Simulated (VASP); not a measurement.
# Al2Pd (Fm-3m) in VASP: further runs, part 2 of 2

VASP 6.6.1.

## 4. Single point, PBEsol

This run uses another cell than the first one, of 17.79 Å³/atom, 1.040 times its volume.

INCAR reads:

```
ALGO     = Normal         # electronic algorithm
EDIFF    = 1E-6           # SCF threshold, eV
ENCUT    = 520            # plane-wave cutoff, eV
GGA      = PS             # functional
ISIF     = 2              # what is computed and relaxed
ISMEAR   = -1             # smearing method
LASPH    = T              # aspherical terms in the spheres
LCHARG   = T              # write CHGCAR
LELF     = T              # ELF
LREAL    = F              # projectors in reciprocal space
LVHAR    = T            
LWAVE    = F              # write WAVECAR
NBANDS   = 15             # bands
NELM     = 100            # most SCF steps
PREC     = Accurate       # precision mode
SIGMA    = 0.1            # smearing width, eV
```

KPOINTS reads:

```
k-points
0
Gamma
  9 9 9
```

POSCAR reads:

```
Al2Pd
1.0
    0.0000000000      2.9883501353      2.9883501353
    2.9883501353      0.0000000000      2.9883501353
    2.9883501353      2.9883501353      0.0000000000
Al Pd
2 1
Direct
    0.2500000000      0.2500000000      0.2500000000
    0.7500000000      0.7500000000      0.7500000000
    0.0000000000      0.0000000000      0.0000000000
```

Potentials or basis: VASP PAW PBE potentials, release 64 (Al, Pd).

Command:

```
$ cat potpaw_PBE.64/Al/POTCAR potpaw_PBE.64/Pd/POTCAR > POTCAR
$ mpirun -np 1 vasp_std > vasp.out
```

OUTCAR:

```text
EDIFF = 1E-6
   ENCUT = 520
   GGA = PS
   ISIF = 2
   ISMEAR = -1
   LASPH = T
   LREAL = F
   NELM = 100
   PREC = Accurate

 ion  position               nearest neighbor table
   1  0.250  0.250  0.250-   3 2.59   3 2.59   3 2.59   3 2.59   2 2.99   2 2.99   2 2.99   2 2.99
                             2 2.99   2 2.99
   2  0.750  0.750  0.750-   3 2.59   3 2.59   3 2.59   3 2.59   1 2.99   1 2.99   1 2.99   1 2.99
                             1 2.99   1 2.99
   3  0.000  0.000  0.000-   2 2.59   2 2.59   2 2.59   1 2.59   2 2.59   1 2.59   1 2.59   1 2.59

  LATTYP: Found a face centered cubic cell.
 ALAT       =     5.9767002706

  Lattice vectors:

 A1 = (   0.0000000000,   2.9883501353,   2.9883501353)
 A2 = (   2.9883501353,   0.0000000000,   2.9883501353)
 A3 = (   2.9883501353,   2.9883501353,   0.0000000000)

Analysis of symmetry for initial positions (statically):
[... 33 lines left out ...]
                                     Primitive cell

  volume of cell :      53.3733

  direct lattice vectors                    reciprocal lattice vectors
     0.000000000  2.988350135  2.988350135    -0.167316404  0.167316404  0.167316404
     2.988350135  0.000000000  2.988350135     0.167316404 -0.167316404  0.167316404
     2.988350135  2.988350135  0.000000000     0.167316404  0.167316404 -0.167316404

  length of vectors
     4.226165290  4.226165290  4.226165290     0.289800514  0.289800514  0.289800514

  position of ions in fractional coordinates (direct lattice)
     0.250000000  0.250000000  0.250000000
     0.750000000  0.750000000  0.750000000
     0.000000000  0.000000000  0.000000000

  ion indices of the primitive-cell ions
   primitive index   ion index
                 1           1
                 2           2
                 3           3

----------------------------------------------------------------------------------------

 KPOINTS: k-points

Automatic generation of k-mesh.
 Grid dimensions read from file:
 generate k-points for:    9    9    9

[... 91 lines left out ...]
   IVDW    =     0    specifies the selected vdW correction
   LEPSILON=     F    determine dielectric tensor
   LRPA    =     F    only Hartree local field effects (RPA)
 non-spin polarized calculation
  energy-cutoff  :      520.00
  volume of cell :       53.37
 maximum number of plane-waves:      1459
   NGX = 15   NGY = 15   NGZ = 15

 number of electron      15.9999996 magnetization

 Free energy of the ion-electron system (eV)
  ---------------------------------------------------
  ext. energy  EPLUGINS =         0.00000000
  ---------------------------------------------------
  free energy    TOTEN  =       -15.97139561 eV

  energy without entropy =      -15.93755801  energy(sigma->0) =      -15.95447681

 E-fermi :   7.1454     XC(G=0): -10.5663

 val. band max:        7.1159247231   @ k =   0.3333   0.2222   0.1111
 cond. band min:       7.3034998530   @ k =  -0.4444   0.2222   0.0000
 fundamental gap:      0.1875751298
 Fermi energy:         7.1454297351

 k-point     1 :       0.0000    0.0000    0.0000
  band No.  band energies     occupation
      1      -2.2033      2.00000
      2       2.4969      2.00000
      3       2.4969      2.00000
      4       2.4969      2.00000
      5       3.5781      2.00000
      6       3.5781      2.00000
      7      10.0138      0.00000
      8      11.1091      0.00000
      9      11.1091      0.00000
     10      11.1091      0.00000
     11      11.5021      0.00000
     12      11.5021      0.00000
     13      11.5021      0.00000
     14      13.4944      0.00000
[... 401 lines left out ...]
      2       1.6020      2.00000
      3       2.2184      2.00000
      4       3.4091      2.00000
      5       3.4091      2.00000
      6       3.9132      2.00000
      7       4.6276      2.00000
      8       5.8712      1.99999
      9       5.8712      1.99999
     10       9.1096      0.00000
     11      10.2246      0.00000
     12      15.4360      0.00000
     13      16.9341      0.00000
     14      16.9341      0.00000
     15      17.8284      0.00000

 [... further k-points ...]

------------------------ aborting loop because EDIFF is reached ----------------------------------------

  FORCE on cell =-STRESS in cart. coord.  units (eV):
  Direction    XX          YY          ZZ          XY          YZ          ZX
  --------------------------------------------------------------------------------------
  -------------------------------------------------------------------------------------
  Total       -1.6058862     -1.6058862     -1.6058862     -0.0000000     -0.0000000     -0.0000000
  in kB      -48.2059793    -48.2059793    -48.2059793     -0.0000000     -0.0000000     -0.0000000
  external PRESSURE =     -48.2059793 kB  Pullay stress =       0.0000000 kB

 VOLUME and BASIS-vectors are now :
 -----------------------------------------------------------------------------
  energy-cutoff  :      520.00
  volume of cell :       53.37
      direct lattice vectors                 reciprocal lattice vectors
     0.000000000  2.988350135  2.988350135    -0.167316404  0.167316404  0.167316404
     2.988350135  0.000000000  2.988350135     0.167316404 -0.167316404  0.167316404
     2.988350135  2.988350135  0.000000000     0.167316404  0.167316404 -0.167316404

 POSITION                                       TOTAL-FORCE (eV/Angst)
 -----------------------------------------------------------------------------------
      1.49418      1.49418      1.49418         0.000000      0.000000      0.000000
      4.48253      4.48253      4.48253        -0.000000     -0.000000     -0.000000
      0.00000      0.00000      0.00000        -0.000000      0.000000      0.000000
 -----------------------------------------------------------------------------------
    total drift:                                0.000000     -0.000000      0.000000

  FREE ENERGIE OF THE ION-ELECTRON SYSTEM (eV)
  ---------------------------------------------------
  free  energy   TOTEN  =       -15.9713956110 eV

  energy  without entropy=      -15.9375580122  energy(sigma->0) =      -15.95447681
```

OSZICAR:

```text
N       E                     dE             d eps       ncg     rms          rms(c)
DAV:   1     0.513330808801E+02    0.51333E+02   -0.64248E+03  1050   0.901E+02
DAV:   2    -0.149472608224E+02   -0.66280E+02   -0.58028E+02  1295   0.169E+02
DAV:   3    -0.164771894332E+02   -0.15299E+01   -0.15210E+01  1330   0.261E+01
DAV:   4    -0.164920813405E+02   -0.14892E-01   -0.14890E-01  1295   0.287E+00
DAV:   5    -0.164924277393E+02   -0.34640E-03   -0.34640E-03  1338   0.439E-01    0.722E+00
DAV:   6    -0.161412357402E+02    0.35119E+00   -0.23136E+00  1260   0.161E+01    0.217E+00
DAV:   7    -0.160095471778E+02    0.13169E+00   -0.35006E-01  1274   0.681E+00    0.163E+00
DAV:   8    -0.159719992445E+02    0.37548E-01   -0.46862E-02  1260   0.167E+00    0.263E-01
DAV:   9    -0.159713624132E+02    0.63683E-03   -0.27402E-03  1361   0.513E-01    0.152E-01
DAV:  10    -0.159713972969E+02   -0.34884E-04   -0.18509E-04  1253   0.117E-01    0.306E-02
DAV:  11    -0.159713965127E+02    0.78420E-06   -0.14170E-05  1295   0.384E-02    0.109E-02
DAV:  12    -0.159713956110E+02    0.90178E-06   -0.11927E-06  1011   0.870E-03
   1 F= -.15971396E+02 E0= -.15954477E+02  d E =-.338376E-01
```

Wall time 45 s (1 thread of Intel Xeon 8259CL, shared host); peak memory 0.18 GiB.

Results:

```
Free energy            : -15.9714 eV
Pressure               : -4.8 GPa
Band gap on the k mesh : none (metal or under the smearing width)
```

Caveat: the PAW data sets were made with another functional, which shifts forces and pressure a little.

## 5. Single point, PBEsol

This run uses another cell than the first one, of 18.13 Å³/atom, 1.060 times its volume.

INCAR reads:

```
PREC = Accurate
ENCUT = 520
EDIFF = 1E-6
ISMEAR = -1
SIGMA = 0.1
LREAL = False
LASPH = True
NELM = 60
ALGO = Normal
ISIF = 2
LWAVE = False
LCHARG = False
GGA = PS
NBANDS = 15
```

KPOINTS reads:

```
regular mesh
0
Gamma
  9 9 9
```

POSCAR reads:

```
Al2Pd
1.0
    0.0000000000      3.0073847258      3.0073847258
    3.0073847258      0.0000000000      3.0073847258
    3.0073847258      3.0073847258      0.0000000000
Al Pd
2 1
Direct
    0.2500000000      0.2500000000      0.2500000000
    0.7500000000      0.7500000000      0.7500000000
    0.0000000000      0.0000000000      0.0000000000
```

Command:

```
$ cat potpaw_PBE.64/Al/POTCAR potpaw_PBE.64/Pd/POTCAR > POTCAR
$ mpirun -np 1 vasp_std > vasp.out
```

Wall time 33 s (1 thread of Intel Xeon 8259CL, shared host); peak memory 0.19 GiB.

The run converged. Its results:

```
Free energy            : -15.9349 eV
Pressure               : -6.6 GPa
Band gap on the k mesh : none (metal or under the smearing width)
```

Levels at points of the mesh, in eV from the Fermi level:
```
           k point  band 4  band 5  band 6  band 7  band 8  band 9  band 10  band 11  band 12  band 13
(0.00, 0.00, 0.00)   -4.56   -3.49   -3.49    2.72    3.95    3.95     3.95     4.27     4.27     4.27
```

Caveat: the PAW data sets were made with another functional, which shifts forces and pressure a little.

## 6. Summary

```csv
cell,gap on the mesh (eV),pressure (GPa)
"Fm-3m, 17.11 Å³/atom",none,-0.6
"Fm-3m, 17.45 Å³/atom",none,-2.8
"Fm-3m, 17.79 Å³/atom",none,-4.8
"Fm-3m, 18.13 Å³/atom",none,-6.6
```

Alike in all rows: task single point; level PBEsol; potentials or basis VASP PAW PBE potentials, release 64 (Al, Pd); no spin polarisation; k mesh 9 × 9 × 9; cutoff (eV) 520; smearing fermi-dirac 0.1 eV.

Every run on the cell as given and a fine mesh finds a metal.

Caveats: the PAW data sets were made with another functional, which shifts forces and pressure a little.

Total energies depend on the potentials used, so only differences within one code and one set of settings carry meaning.
